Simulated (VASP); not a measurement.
# A VASP study of SrCuSe2 (RPBE + D3(BJ)): structure first, properties next, part 2 of 2

Wanted: the relaxed cell of SrCuSe2 and its properties. The cell is invented: it takes the structure of a Materials Project entry for BaCuS2 (space group 119 there), with some of its atoms replaced by other elements, volume scaled by an estimate. It may not be a known or stable phase.

VASP 6.6.1; RPBE with D3(BJ), no spin polarisation; plane waves and PAW (Sr_sv, Se, Cu); invented cell.

Still holding for the runs below: This run has no spin polarisation, although Cu can carry a moment. Its electron count is odd, so without a moment it is a metal by construction.

So far. Step 4 (Full relaxation (RPBE + D3(BJ))): It ends with a largest force of 0.006 eV/Å and a pressure of 0.07 GPa. Step 5 (Density, ELF and potential (RPBE + D3(BJ))): In this run the pressure is -0.10 GPa, small enough to go on. The relaxed cell has a = 3.811, c = 10.267 Å (conventional setting).

**6. Band structure (RPBE + D3(BJ)) (continued)**

The electronic bands at the labelled points (eV, zero at the Fermi level; # counts the bands kept):

| point | #8 | #9 | #10 | #11 | #12 | #13 | #14 | #15 |
| --- | --- | --- | --- | --- | --- | --- | --- | --- |
| Γ | -2.57 | -0.50 | -0.50 | 0.74 | 1.78 | 3.24 | 4.80 | 5.18 |
| 0.53 of the way | -2.72 | -2.04 | -1.89 | 1.01 | 3.62 | 4.17 | 4.62 | 4.96 |
| X | -2.80 | -2.69 | -2.14 | -0.87 | 3.38 | 4.64 | 6.48 | 7.04 |
| 0.47 of the way | -2.78 | -2.69 | -2.14 | -0.87 | 3.41 | 4.63 | 6.50 | 7.05 |
| Y | -2.72 | -2.65 | -2.12 | -0.88 | 3.50 | 4.58 | 6.54 | 6.86 |
| 0.47 of the way | -2.66 | -2.12 | -1.65 | -0.36 | 3.09 | 4.05 | 5.29 | 5.76 |
| S | -2.10 | -2.02 | -0.27 | 0.30 | 2.38 | 3.11 | 4.10 | 4.63 |
| 0.47 of the way | -2.24 | -1.58 | -1.30 | 1.10 | 2.67 | 4.28 | 4.79 | 5.57 |
| Γ | -2.57 | -0.50 | -0.50 | 0.74 | 1.78 | 3.24 | 4.80 | 5.18 |
| 0.47 of the way | -2.61 | -0.24 | -0.24 | 0.57 | 0.85 | 3.42 | 4.58 | 5.19 |
| Z | -1.63 | -1.61 | 0.11 | 0.11 | 0.99 | 2.00 | 5.20 | 5.47 |
| 0.47 of the way | -1.99 | -1.46 | -0.15 | 0.12 | 1.78 | 3.18 | 3.59 | 4.35 |
| S1 | -2.10 | -2.02 | -0.27 | 0.30 | 2.38 | 3.11 | 4.10 | 4.63 |
| 0.47 of the way | -1.95 | -1.93 | -0.44 | 0.05 | 2.71 | 3.33 | 4.10 | 4.91 |
| N | -1.87 | -1.71 | -0.56 | -0.29 | 2.80 | 3.84 | 4.05 | 5.17 |
| 0.47 of the way | -2.38 | -2.18 | -1.76 | -0.44 | 4.02 | 4.62 | 4.78 | 5.29 |
| P | -2.75 | -2.73 | -2.14 | -1.14 | 4.56 | 4.95 | 5.42 | 5.97 |
| 0.47 of the way | -2.76 | -2.71 | -2.14 | -1.00 | 3.89 | 4.78 | 6.12 | 6.31 |
| Y1 | -2.72 | -2.65 | -2.12 | -0.88 | 3.50 | 4.58 | 6.54 | 6.86 |
| 0.47 of the way | -1.97 | -1.81 | -1.41 | -0.17 | 2.70 | 3.29 | 4.72 | 5.71 |
| Z | -1.63 | -1.61 | 0.11 | 0.11 | 0.99 | 2.00 | 5.20 | 5.47 |
| jump to X | -2.80 | -2.69 | -2.14 | -0.87 | 3.38 | 4.64 | 6.48 | 7.04 |
| 0.53 of the way | -2.78 | -2.70 | -2.14 | -1.02 | 3.87 | 4.79 | 6.22 | 6.24 |
| P | -2.75 | -2.73 | -2.14 | -1.14 | 4.56 | 4.95 | 5.42 | 5.97 |

Of the projections kept (Sr, Se, Cu), the largest for each band there; the rest of the weight can lie on other orbitals:

| point | #8 | #9 | #10 | #11 | #12 | #13 | #14 | #15 |
| --- | --- | --- | --- | --- | --- | --- | --- | --- |
| Γ | Se 0.67 | Se 0.54 | Se 0.54 | Sr 0.72 | Se 0.64 | Se 0.46 | Se 0.43 | Sr 0.88 |
| X | Cu 0.55 | Se 0.50 | Cu 0.77 | Se 0.83 | Sr 0.44 | Cu 0.42 | Sr 0.72 | Se 0.53 |
| Y | Cu 0.80 | Se 0.65 | Cu 0.76 | Se 0.79 | Sr 0.47 | Cu 0.39 | Sr 0.66 | Sr 0.72 |
| S | Cu 0.65 | Cu 0.55 | Se 0.62 | Se 0.69 | Sr 0.57 | Cu 0.38 | Sr 0.65 | Sr 0.51 |
| Γ | Se 0.67 | Se 0.54 | Se 0.54 | Sr 0.72 | Se 0.64 | Se 0.46 | Se 0.43 | Sr 0.88 |
| Z | Cu 0.64 | Se 0.52 | Se 0.53 | Se 0.53 | Sr 0.56 | Cu 0.45 | Sr 0.90 | Sr 0.64 |

There is no gap at this level.

**7. Density of states (RPBE + D3(BJ))**

Here the states are counted by energy and projected on the atoms. The mesh is finer than in the run before.

Input file INCAR:

```
SYSTEM = SrCuSe2
PREC = Accurate
ENCUT = 400
EDIFF = 1E-06
NELM = 100
ISMEAR = -5
SIGMA = 0.05
LREAL = .FALSE.
ALGO = Normal
GGA = RP
IVDW = 12
NBANDS = 30
LORBIT = 11
LWAVE = .FALSE.
LCHARG = .FALSE.
KPAR = 2
NEDOS = 2001
```

Input file POSCAR:

```
SrCuSe2
1.0
   -1.9055426902      1.9055426902      5.1337452536
    1.9055426902     -1.9055426902      5.1337452536
    1.9055426902      1.9055426902     -5.1337452536
Sr Se Cu
1 2 1
Direct
    0.0000000000      0.0000000000      0.0000000000
    0.6326392083      0.6326392083      0.0000000000
    0.3673607917      0.3673607917      0.0000000000
    0.7500000000      0.2500000000      0.5000000000
```

Input file KPOINTS:

```
Automatic mesh
0
Gamma
14 14 14
0 0 0
```

PAW data sets: Sr_sv, Se and Cu (PBE family, release 64).

The run is started by

```
$ mpirun -np 2 vasp_std
```

The job ended after 5.1 min (2 MPI ranks of AMD EPYC 9R45, shared host; peak memory 1 GiB; 10 min of CPU time).

With tetrahedra the forces and stress of a metal are not exact derivatives of the energy.

This step gave:

| Property | Result |
| --- | --- |
| irreducible k-points | 244 |
| Fermi energy | 5.991 eV |
| pressure | -0.04831 GPa |
| DOS at the Fermi level | 1.668 states/eV/cell |

The density of states has structure finer than the step of the table below, so its rows give means over 0.5 eV, whole bins alone (the curve runs from -12.0 to 6.23 eV). Peaks (eV: height): total -5.35: 7.05, -4.87: 18.6, -3.83: 7.14, -3.51: 10.0; Cu d -4.87: 8.81, -3.83: 5.12, -3.51: 7.79; Se p -6.31: 1.49, -5.35: 2.32, -4.87: 5.06, -1.83: 1.01; Sr d 4.15: 0.934, 4.79: 0.906, 5.51: 1.08, 5.99: 1.12; Cu p -5.35: 0.225, -4.87: 0.655, -2.55: 0.144, 4.15: 0.185.

States under -12.0 eV and over 6.2 eV are left out. The density of states by energy, zero at the Fermi level; means over each step; values in states/eV/cell:

| energy (eV) | total | Cu d | Se p | Sr d | Cu p | Sr p | Cu s |
| --- | --- | --- | --- | --- | --- | --- | --- |
| -7.5 | 0 | 0 | 0 | 0 | 0 | 0 | 0 |
| -7.0 | 0.00127 | 9.5e-5 | 4.6e-4 | 2.5e-5 | 0 | 0 | 1.1e-4 |
| -6.5 | 1.52 | 0.0630 | 0.525 | 0.0213 | 0.0155 | 0.0203 | 0.241 |
| -6.0 | 2.03 | 0.168 | 0.702 | 0.0200 | 0.0352 | 0.0282 | 0.253 |
| -5.5 | 2.66 | 0.671 | 0.872 | 0.0257 | 0.0772 | 0.0258 | 0.0389 |
| -5.0 | 6.19 | 2.68 | 1.74 | 0.0532 | 0.197 | 0.0671 | 0.0344 |
| -4.5 | 2.47 | 1.13 | 0.532 | 0.0194 | 0.0268 | 0.0305 | 0.0178 |
| -4.0 | 2.82 | 1.89 | 0.324 | 0.0189 | 0.0191 | 0.0143 | 0.00831 |
| -3.5 | 6.50 | 4.80 | 0.535 | 0.0365 | 0.0594 | 0.0300 | 0.0299 |
| -3.0 | 3.81 | 2.29 | 0.519 | 0.0416 | 0.0902 | 0.0298 | 0.0435 |
| -2.5 | 3.75 | 1.53 | 0.872 | 0.0813 | 0.118 | 0.0513 | 0.0259 |
| -2.0 | 3.73 | 1.52 | 0.904 | 0.105 | 0.0796 | 0.0416 | 0.0172 |
| -1.5 | 1.94 | 0.662 | 0.552 | 0.0569 | 0.0454 | 0.0179 | 0.0130 |
| -1.0 | 1.72 | 0.431 | 0.600 | 0.0476 | 0.0636 | 0.0114 | 0.0114 |
| -0.5 | 1.96 | 0.379 | 0.747 | 0.0564 | 0.0853 | 0.00961 | 0.0172 |
| 0.0 | 1.67 | 0.309 | 0.665 | 0.0497 | 0.0643 | 0.00561 | 0.0209 |
| 0.5 | 0.638 | 0.103 | 0.272 | 0.0194 | 0.0194 | 0.00164 | 0.00964 |
| 1.0 | 0.551 | 0.0840 | 0.200 | 0.0443 | 0.0107 | 0.00149 | 0.00483 |
| 1.5 | 0.390 | 0.0506 | 0.0939 | 0.0592 | 0.00514 | 0.00179 | 0.00248 |
| 2.0 | 0.345 | 0.0226 | 0.0311 | 0.0844 | 0.00813 | 0.00132 | 0.00281 |
| 2.5 | 0.709 | 0.0379 | 0.0494 | 0.178 | 0.0201 | 0.00409 | 0.0114 |
| 3.0 | 1.46 | 0.0686 | 0.111 | 0.358 | 0.0352 | 0.0127 | 0.0552 |
| 3.5 | 1.81 | 0.0779 | 0.128 | 0.432 | 0.0605 | 0.0175 | 0.0691 |
| 4.0 | 2.90 | 0.104 | 0.169 | 0.684 | 0.133 | 0.0306 | 0.108 |
| 4.5 | 3.04 | 0.0999 | 0.177 | 0.706 | 0.118 | 0.0462 | 0.122 |
| 5.0 | 2.77 | 0.0710 | 0.175 | 0.779 | 0.0770 | 0.0409 | 0.0546 |
| 5.5 | 3.23 | 0.0889 | 0.238 | 0.970 | 0.0832 | 0.0468 | 0.0502 |

The finer mesh and the other smearing move the Fermi level by +0.02 eV from the 10×10×10 run, a small shift, which tests the Fermi level alone. Of the states within 0.3 eV of the Fermi level, the largest shares in the PAW spheres are Se p 40 % and Cu d 18 %. The rest lies in smaller channels or between the spheres.

**8. Zone-centre phonons (RPBE + D3(BJ))**

Zone-centre modes test whether the atoms sit at a minimum within this cell. IBRION = 6 takes the force constants from differences of forces between displaced cells, so the forces must be tight.

Input file INCAR:

```
SYSTEM = SrCuSe2
PREC = Accurate
ENCUT = 400
EDIFF = 1E-08
NELM = 100
ISMEAR = 1
SIGMA = 0.2
LREAL = .FALSE.
ALGO = Normal
GGA = RP
IVDW = 12
NBANDS = 22
LORBIT = 11
LWAVE = .FALSE.
LCHARG = .FALSE.
KPAR = 2
IBRION = 6
NFREE = 2
POTIM = 0.015
ISIF = 2
NSW = 1
```

POSCAR is that of step 7.

KPOINTS is that of step 7.

The run is started by

```
$ mpirun -np 2 vasp_std
```

Elapsed: 62 min, on 2 MPI ranks; peak memory 2.8 GiB.

The run was stopped at its time limit, by a STOPCAR file.

More ranks or a longer limit would be the way on.

**9. Results**

- relaxed volume: 18.64 Å³/atom
- relaxed conventional cell a, b, c: 3.811, 3.811, 10.267 Å
- space group after relaxing, within 0.02 Å: I-4m2 (No. 119)
- band gap: none, a metal
- DOS at the Fermi level: 1.67 states/eV/cell

In words: With RPBE + D3(BJ), SrCuSe2 relaxes to 18.64 Å³/atom in space group I-4m2 (held by the symmetry of the run) and comes out as a metal. Not obtained: zone-centre phonons (RPBE + D3(BJ)), because the run hit its time limit. Band structure (RPBE + D3(BJ)): Of the bands kept, 2 cross the Fermi level on this path. Spin-orbit coupling is left out; it would split some degenerate bands. Magnetism was not tested. With an odd electron count and no spin the cell is a metal by construction. No search among competing phases was made. All values are for a static lattice at zero temperature.

[Lines on the potential files, build, host, timing and source positions are cut from VASP's logs without a mark.]

[Logs are printed without paths, hosts, clocks, repeated set-up lines and the standing remarks that a program may print on its own settings, such as how far it seeks lower states.]

[Hosts, paths, dates, database ids (printed as entryN), source tags and the programs' standing remarks are cut or masked in the printed files.]

[A measured line is paired with the nearest computed mode of its activity, which favours agreement.]

[In band tables of VASP the shares of atoms and orbitals are scaled to a sum of 1 inside the atoms' spheres.]
